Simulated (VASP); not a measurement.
# TiSb2: the relaxed cell at several levels of theory, part 3 of 3

Aim: relax TiSb2 at several levels of theory and compare the cells. The starting structure is a measured crystal structure from the Crystallography Open Database. The first relaxation on each setting starts from this cell expanded by 3 % in volume.

VASP 6.6.1.

Results so far: PBEsol 20.97 Å³ an atom; LDA 20.49 Å³ an atom; PBE 21.87 Å³ an atom; PBEsol + D3(BJ) 20.01 Å³ an atom; r2SCAN 21.71 Å³ an atom; PBEsol+U (Ti d 4 eV) 21.60 Å³ an atom; LDA+U (Ti d 4 eV) 21.11 Å³ an atom.

## (9) Relaxation with r2SCAN + rVV10

Level of this step: r2SCAN with rVV10; plane waves and PAW (Sb, Ti_sv) (VASP).

rVV10 adds a nonlocal correlation energy for dispersion. This run starts from the cell of an earlier relaxation, which isn't shown; the restart sets up the plane waves anew.

The input, INCAR:

```
SYSTEM = TiSb2
PREC = Accurate
ENCUT = 450
EDIFF = 1E-06
NELM = 100
ISMEAR = 1
SIGMA = 0.15
LREAL = .FALSE.
ALGO = Normal
METAGGA = R2SCAN
LUSE_VDW = .TRUE.
IVDW_NL = 2
BPARAM = 11.95
CPARAM = 0.0093
LASPH = .TRUE.
NBANDS = 28
LORBIT = 11
LWAVE = .FALSE.
LCHARG = .FALSE.
KPAR = 8
IBRION = 2
NSW = 50
ISIF = 3
EDIFFG = -0.006
```

The input, POSCAR:

```
TiSb2
1.0
   -3.3411957961      3.3411957961      2.8916202707
    3.3411957961     -3.3411957961      2.8916202707
    3.3411957961      3.3411957961     -2.8916202707
Sb Ti
4 2
Direct
    0.8480040726      0.6519959274      0.5000000000
    0.3480040726      0.8480040726      0.1960081453
    0.1519959274      0.3480040726      0.5000000000
    0.6519959274      0.1519959274      0.8039918547
    0.7500000000      0.7500000000      0.0000000000
    0.2500000000      0.2500000000      0.0000000000
```

The input, KPOINTS:

```
Automatic mesh
0
Gamma
8 8 8
0 0 0
```

PAW data sets: Sb and Ti_sv (PBE family, release 64).

Started as:

```
$ mpirun -np 8 vasp_std
```

The program printed:

```text
[banner, memory and clock lines left out]
running    8 mpi-ranks, on    1 nodes
[...]
[... a notice as in an earlier step ...]

|                                                                             |
|               ----> ADVICE to this user running VASP <----                  |
|                                                                             |
|     You have switched on vdW-DFT.                                           |
|     This routine was written and supplied by Jiri Klimes. We recommend      |
|     that you carefully read and cite the following publications:            |
|       J. Klimes, D.R. Bowler, A. Michelides                                 |
|          J. Phys.: Cond Matt. 22 022201 (2010)                              |
|       J. Klimes, D.R. Bowler, A. Michelides                                 |
|          Phys. Rev. B. 83, 195131 (2011)                                    |
|     and references therein.                                                 |
[...]
DAV:   3    -0.130209009876E+03    0.93829E-06   -0.30966E-06  3584   0.118E-02
Total rVV10 correction in eV:      1.0020642    61.1669320
Total rVV10 correction in eV:      1.0020642    61.1669320
Total rVV10 correction in eV:      1.0020642    61.1669320
Total rVV10 correction in eV:      1.0020642    61.1669320
Total rVV10 correction in eV:      1.0020642    61.1669320
Total rVV10 correction in eV:      1.0020642    61.1669320
Total rVV10 correction in eV:      1.0020642    61.1669320
Total rVV10 correction in eV:      1.0020642    61.1669320
Total rVV10 correction in eV:      1.0020662    61.1669320
Total rVV10 correction in eV:      1.0020662    61.1669320
Total rVV10 correction in eV:      1.0020662    61.1669320
Total rVV10 correction in eV:      1.0020662    61.1669320
Total rVV10 correction in eV:      1.0020662    61.1669320
Total rVV10 correction in eV:      1.0020662    61.1669320
Total rVV10 correction in eV:      1.0020662    61.1669320
Total rVV10 correction in eV:      1.0020662    61.1669320
   2 F= -.13020901E+03 E0= -.13020970E+03  d E =-.686777E-05
 trial-energy change:   -0.000007  1 .order   -0.000007   -0.000010   -0.000004
 step:   1.5516(harm=  1.5516)  dis= 0.00032  next Energy=  -130.209011 (dE=-0.801E-05)
 reached required accuracy - stopping structural energy minimisation
```

Wall time 2.4 min (8 MPI ranks of Intel Xeon 6975P-C (Granite Rapids), shared host); peak memory 4.9 GiB; 19 min of CPU time.

From OUTCAR (step 9):

```text
  Total        0.0014593      0.0014593     -0.0093530      0.0000000      0.0000000     -0.0000000
  in kB        0.0181078      0.0181078     -0.1160579      0.0000000      0.0000000     -0.0000000
  external PRESSURE =      -0.0266141 kB  Pullay stress =       0.0000000 kB

 POSITION                                       TOTAL-FORCE (eV/Angst)
 -----------------------------------------------------------------------------------
      1.01554      2.32582      2.89121        -0.001315      0.001315     -0.000000
      2.32582     -1.01554      2.89121         0.001315      0.001315      0.000000
      2.32582      1.01554      0.00000         0.001315     -0.001315      0.000000
      1.01554      4.35690      0.00000        -0.001315     -0.001315     -0.000000
      3.34136      3.34136      1.44560         0.000000     -0.000000     -0.000000
      3.34136      3.34136     -1.44560         0.000000      0.000000     -0.000000
 -----------------------------------------------------------------------------------
    total drift:                               -0.000000     -0.000000     -0.000000

  FREE ENERGIE OF THE ION-ELECTRON SYSTEM (eV)
  ---------------------------------------------------
  free  energy   TOTEN  =      -130.2090098760 eV

  energy  without entropy=     -130.2110921324  energy(sigma->0) =     -130.20970396

[... 2 parts as in an earlier step ...]

[... 2 further parts left out ...]
[key lines of the parts left out:]
E-fermi :   9.7184
```

With r2SCAN + rVV10 the relaxed cell holds 21.520 Å³ an atom, +0.47 % against the measured cell, with a = 6.683 Å and c = 5.782 Å. That is +2.64 % from PBEsol.

## (10) All runs side by side

```
               level  volume (Å³/atom)  against the measured cell (%)   a (Å)   c (Å)  pressure left (GPa)  core minutes
              PBEsol            20.966                          -2.11  6.6363  5.7128                 0.02          17.3
                 LDA            20.491                          -4.33  6.5835  5.6733                 0.02          15.5
                 PBE            21.867                            2.1  6.7224  5.8066                  0.0           8.4
     PBEsol + D3(BJ)            20.008                          -6.59  6.5456  5.6037                 0.03          23.5
              r2SCAN            21.708                           1.35  6.6978  5.8067                  0.0          41.9
PBEsol+U (Ti d 4 eV)            21.604                           0.87  6.7122  5.7543                -0.02          15.3
   LDA+U (Ti d 4 eV)             21.11                          -1.44  6.6564  5.7173                -0.02          20.2
      r2SCAN + rVV10             21.52                           0.47  6.6827  5.7824                  0.0         124.0
```

Core minutes are wall time times ranks, summed over the relaxations behind a row (those for a bulk modulus apart), on shared hosts.

## (11) What came out

```
volume, PBEsol               : 20.97 Å³/atom
volume, LDA                  : 20.49 Å³/atom
volume, PBE                  : 21.87 Å³/atom
volume, PBEsol + D3(BJ)      : 20.01 Å³/atom
volume, r2SCAN               : 21.71 Å³/atom
volume, PBEsol+U (Ti d 4 eV) : 21.60 Å³/atom
volume, LDA+U (Ti d 4 eV)    : 21.11 Å³/atom
volume, r2SCAN + rVV10       : 21.52 Å³/atom
```

Across 8 levels the volume of TiSb2 spans 9.3 %, from 20.01 Å³ an atom (PBEsol + D3(BJ)) to 21.87 Å³ (PBE). Against the measured volume of the starting structure, r2SCAN + rVV10 comes nearest (+0.5 %) and PBEsol + D3(BJ) lies farthest (-6.6 %). The measured cell holds zero-point expansion and, unless it was taken cold, thermal expansion, which the runs lack, so small differences decide nothing. Adding D3(BJ) to PBEsol changes the volume by -4.6 %. Adding rVV10 to r2SCAN changes the volume by -0.9 %. All runs keep the symmetry of the start, so they can't find a distortion of lower symmetry. Further runs on this material are not shown.

[Lines on the potential files, build, host, timing and source positions are cut from VASP's logs without a mark.]

[Logs are printed without paths, hosts, clocks, repeated set-up lines and the standing remarks that a program may print on its own settings, such as how far it seeks lower states.]

[Hosts, paths, dates, database ids (printed as entryN), source tags and the programs' standing remarks are cut or masked in the printed files.]
